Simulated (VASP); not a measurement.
# Sr2SeS (R-3m) in VASP: notebook, part 2 of 2

VASP 6.6.1.

## (3) Single point, PBEsol (strain +0.040 along x and y, +0.000 along z)

Contents of INCAR:

```
SYSTEM = Sr2SeS
PREC = Accurate ; ENCUT = 520
EDIFF = 1E-7 ; ISMEAR = 0
SIGMA = 0.05 ; LREAL = .FALSE.
LASPH = .TRUE. ; NELM = 80
ALGO = Normal ; ISIF = 2
LWAVE = .FALSE. ; LCHARG = .FALSE.
GGA = PS ; NBANDS = 24
```

Contents of KPOINTS:

```
regular mesh
0
G
  9 9 9
  0 0 0
```

Contents of POSCAR:

```
Sr2SeS
1.0
    2.2652789839      1.3078594311      7.1221724763
   -2.2652789839      1.3078594311      7.1221724763
    0.0000000000     -2.6157188622      7.1221724763
Sr Se S
2 1 1
Direct
    0.2471840700      0.2471840700      0.2471840700
    0.7528159300      0.7528159300      0.7528159300
    0.0000000000      0.0000000000      0.0000000000
    0.5000000000      0.5000000000      0.5000000000
```

Potentials or basis: VASP PAW PBE potentials, release 64 (Sr_sv, Se, S).

The run is started by

```console
> cat potpaw_PBE.64/Sr_sv/POTCAR potpaw_PBE.64/Se/POTCAR potpaw_PBE.64/S/POTCAR > POTCAR
> mpirun -np 1 vasp_std > vasp.out
```

OUTCAR:

```text
SYSTEM = Sr2SeS
   PREC = Accurate
   ENCUT = 520
   EDIFF = 1E-7
   ISMEAR = 0
   LREAL = .FALSE.
   LASPH = .TRUE.
   NELM = 80
   ISIF = 2
   GGA = PS

 ion  position               nearest neighbor table
   1  0.247  0.247  0.247-   4 3.13   4 3.13   4 3.13   3 3.20   3 3.20   3 3.20   2 4.32   2 4.32
                             2 4.32   2 4.52   2 4.52   2 4.52
   2  0.753  0.753  0.753-   4 3.13   4 3.13   4 3.13   3 3.20   3 3.20   3 3.20   1 4.32   1 4.32
                             1 4.32   1 4.52   1 4.52   1 4.52
   3  0.000  0.000  0.000-   2 3.20   1 3.20   2 3.20   2 3.20   1 3.20   1 3.20
   4  0.500  0.500  0.500-   1 3.13   2 3.13   1 3.13   1 3.13   2 3.13   2 3.13

  LATTYP: Found a trigonal (rhomboedric) cell.
 ALAT       =     7.5873134869
 COS(alpha) =     0.8217221735

  Lattice vectors:

 A1 = (   2.2652789839,   1.3078594311,   7.1221724763)
 A2 = (  -2.2652789839,   1.3078594311,   7.1221724763)
 A3 = (   0.0000000000,  -2.6157188622,   7.1221724763)

Analysis of symmetry for initial positions (statically):
=====================================================================
 Subroutine PRICEL returns:
 Original cell was already a primitive cell.

 Routine SETGRP: Setting up the symmetry group for a
 trigonal (rhombohedral) supercell.

 Subroutine GETGRP returns: Found 12 space group operations
 (whereof 12 operations were pure point group operations)
 out of a pool of 12 trial point group operations.

The static configuration has the point symmetry D_3d.

Analysis of symmetry for dynamics (positions and initial velocities):
=====================================================================
 Subroutine PRICEL returns:
 Original cell was already a primitive cell.

 Routine SETGRP: Setting up the symmetry group for a
 trigonal (rhombohedral) supercell.

 Subroutine GETGRP returns: Found 12 space group operations
 (whereof 12 operations were pure point group operations)
 out of a pool of 12 trial point group operations.

[... 117 lines left out ...]
   EMIN   =  10.00;   EMAX   =-10.00  energy-range for DOS
   EFERMI =   0.00;   METHOD = LEGACY
   ISMEAR =     0;   SIGMA  =   0.05  broadening in eV -4-tet -1-fermi 0-gaus
   EFERMI_NEDOS =   21; number of points for ismear=-14 and -15
   IALGO  =     38    algorithm
   IMIX   =      4    mixing-type and parameters
     AMIX     =   0.40;   BMIX     =  1.00
     AMIX_MAG =   1.60;   BMIX_MAG =  1.00
  volume/ion in A,a.u.               =      31.65       213.59
  Fermi-wavevector in a.u.,A,eV,Ry     =   1.035085  1.956027 14.577293  1.071401
  Thomas-Fermi vector in A             =   2.169411
   LORBIT       =      0    0 simple, 1 ext, 2 COOP (PROOUT), +10 PAW based schemes
   GGA     = PS    functional components
   LHFCALC =     F    Hartree Fock is set to
   AEXX    =    0.0000 exact exchange contribution
   IVDW    =     0    specifies the selected vdW correction
   LEPSILON=     F    determine dielectric tensor
   LRPA    =     F    only Hartree local field effects (RPA)
 non-spin polarized calculation
 Gauss-broadening in eV      SIGMA  =   0.05
  energy-cutoff  :      520.00
  volume of cell :      126.60
 maximum number of plane-waves:      3453
   NGX = 29   NGY = 29   NGZ = 29

 number of electron      31.9999999 magnetization

 Free energy of the ion-electron system (eV)
  ---------------------------------------------------
  ext. energy  EPLUGINS =         0.00000000
  ---------------------------------------------------
  free energy    TOTEN  =       -20.17736000 eV

  energy without entropy =      -20.17736000  energy(sigma->0) =      -20.17736000

 E-fermi :   1.4259     XC(G=0):  -8.6678

 val. band max:        1.2248628596   @ k =   0.0000   0.0000   0.0000
 cond. band min:       3.5419864560   @ k =  -0.4444  -0.4444   0.1111
 fundamental gap:      2.3171235964
 Fermi energy:         1.4259447824

 k-point     1 :       0.0000    0.0000    0.0000
  band No.  band energies     occupation
      1     -32.8051      2.00000
      2     -32.7944      2.00000
      3     -15.0105      2.00000
      4     -14.7885      2.00000
      5     -14.7885      2.00000
      6     -14.7798      2.00000
[... 637 lines left out ...]
     23       7.5403      0.00000
     24       7.9072      0.00000

 [... further k-points ...]
[... 5 lines left out ...]
  --------------------------------------------------------------------------------------
  -------------------------------------------------------------------------------------
  Total       -3.9138884     -3.9138884     -2.5531405      0.0000000     -0.0000000      0.0000000
  in kB      -49.5304780    -49.5304780    -32.3101366      0.0000000     -0.0000000      0.0000000
  external PRESSURE =     -43.7903642 kB  Pullay stress =       0.0000000 kB

 VOLUME and BASIS-vectors are now :
 -----------------------------------------------------------------------------
  energy-cutoff  :      520.00
  volume of cell :      126.60
      direct lattice vectors                 reciprocal lattice vectors
     2.265278984  1.307859431  7.122172476     0.220723365  0.127434694  0.046802199
    -2.265278984  1.307859431  7.122172476    -0.220723365  0.127434694  0.046802199
     0.000000000 -2.615718862  7.122172476     0.000000000 -0.254869388  0.046802199

 POSITION                                       TOTAL-FORCE (eV/Angst)
 -----------------------------------------------------------------------------------
      0.00000      0.00000      5.28146         0.000000     -0.000000      0.016217
      0.00000      0.00000     16.08505         0.000000      0.000000     -0.016217
      0.00000      0.00000      0.00000         0.000000     -0.000000      0.000000
      0.00000      0.00000     10.68326        -0.000000     -0.000000      0.000000
 -----------------------------------------------------------------------------------
    total drift:                               -0.000000     -0.000000      0.000000

  FREE ENERGIE OF THE ION-ELECTRON SYSTEM (eV)
  ---------------------------------------------------
  free  energy   TOTEN  =       -20.1773600045 eV

  energy  without entropy=      -20.1773600045  energy(sigma->0) =      -20.17736000
```

OSZICAR:

```text
N       E                     dE             d eps       ncg     rms          rms(c)
DAV:   1     0.169735315020E+03    0.16974E+03   -0.14523E+04  4080   0.117E+03
DAV:   2    -0.658698874462E+01   -0.17632E+03   -0.16559E+03  5112   0.249E+02
DAV:   3    -0.202647094193E+02   -0.13678E+02   -0.13587E+02  6488   0.578E+01
DAV:   4    -0.208358832269E+02   -0.57117E+00   -0.57027E+00  6200   0.104E+01
DAV:   5    -0.208480037499E+02   -0.12121E-01   -0.12120E-01  5872   0.125E+00    0.192E+01
DAV:   6    -0.201915381272E+02    0.65647E+00   -0.14183E+00  5072   0.442E+00    0.130E+01
DAV:   7    -0.201991221866E+02   -0.75841E-02   -0.82797E-01  5872   0.403E+00    0.191E+00
DAV:   8    -0.201761050737E+02    0.23017E-01   -0.16528E-01  5744   0.142E+00    0.573E-01
DAV:   9    -0.201770948532E+02   -0.98978E-03   -0.72840E-03  5376   0.389E-01    0.141E-01
DAV:  10    -0.201772690206E+02   -0.17417E-03   -0.76509E-04  5192   0.115E-01    0.650E-02
DAV:  11    -0.201773465058E+02   -0.77485E-04   -0.19550E-04  6608   0.609E-02    0.437E-02
DAV:  12    -0.201773545233E+02   -0.80175E-05   -0.37064E-05  5384   0.231E-02    0.201E-02
DAV:  13    -0.201773596480E+02   -0.51247E-05   -0.84040E-06  5440   0.127E-02    0.938E-03
DAV:  14    -0.201773601395E+02   -0.49148E-06   -0.34455E-06  5232   0.667E-03    0.313E-03
DAV:  15    -0.201773600191E+02    0.12031E-06   -0.41497E-07  5112   0.299E-03    0.330E-03
DAV:  16    -0.201773600045E+02    0.14597E-07   -0.10505E-07  4080   0.125E-03
   1 F= -.20177360E+02 E0= -.20177360E+02  d E =-.366077E-11
```

stdout:

```text
POSCAR found type information on POSCAR SrSeS
 POSCAR found :  3 types and       4 ions
 scaLAPACK will be used
 -----------------------------------------------------------------------------
|                                                                             |
|                                                                             |
|     You enforced a specific xc type in the INCAR file but a different       |
|     I HOPE YOU KNOW WHAT YOU ARE DOING!                                     |
|                                                                             |
 -----------------------------------------------------------------------------

 LDA part: xc-table for (Slater+PW92), standard interpolation
 POSCAR, INCAR and KPOINTS ok, starting setup
 FFT: planning ... GRIDC
 FFT: planning ... GRID_SOFT
 FFT: planning ... GRID
 WAVECAR not read
 entering main loop
```

Run time: 6.7 min. Hardware: 1 thread of AMD EPYC 9R45 (Zen 5), shared host; peak memory 0.57 GiB.

Results:

```
Free energy            : -20.1774 eV
Pressure               : -4.4 GPa
Largest force          : 0.016 eV/Å
Band gap on the k mesh : 2.32 eV (least direct gap 2.59 eV)
```

Forces on the atoms (eV/Å):
```
Sr   0.000  0.000  0.016
Sr   0.000  0.000 -0.016
Se   0.000  0.000  0.000
S    0.000  0.000  0.000
```

Levels at points of the mesh, in eV from the valence-band top:
| k point | band 12 | band 13 | band 14 | band 15 | band 16 | band 17 | band 18 | band 19 | band 20 | band 21 |
| --- | --- | --- | --- | --- | --- | --- | --- | --- | --- | --- |
| (0.00, 0.00, 0.00) | -1.18 | -1.18 | -0.08 | -0.08 | 0.00 | 2.59 | 3.92 | 3.92 | 4.26 | 4.54 |

Caveat: the cell differs from its parent crystal (strain +0.040 along x and y, +0.000 along z); the cell stands under tension; the PAW data sets were made with another functional, which shifts forces and pressure a little.
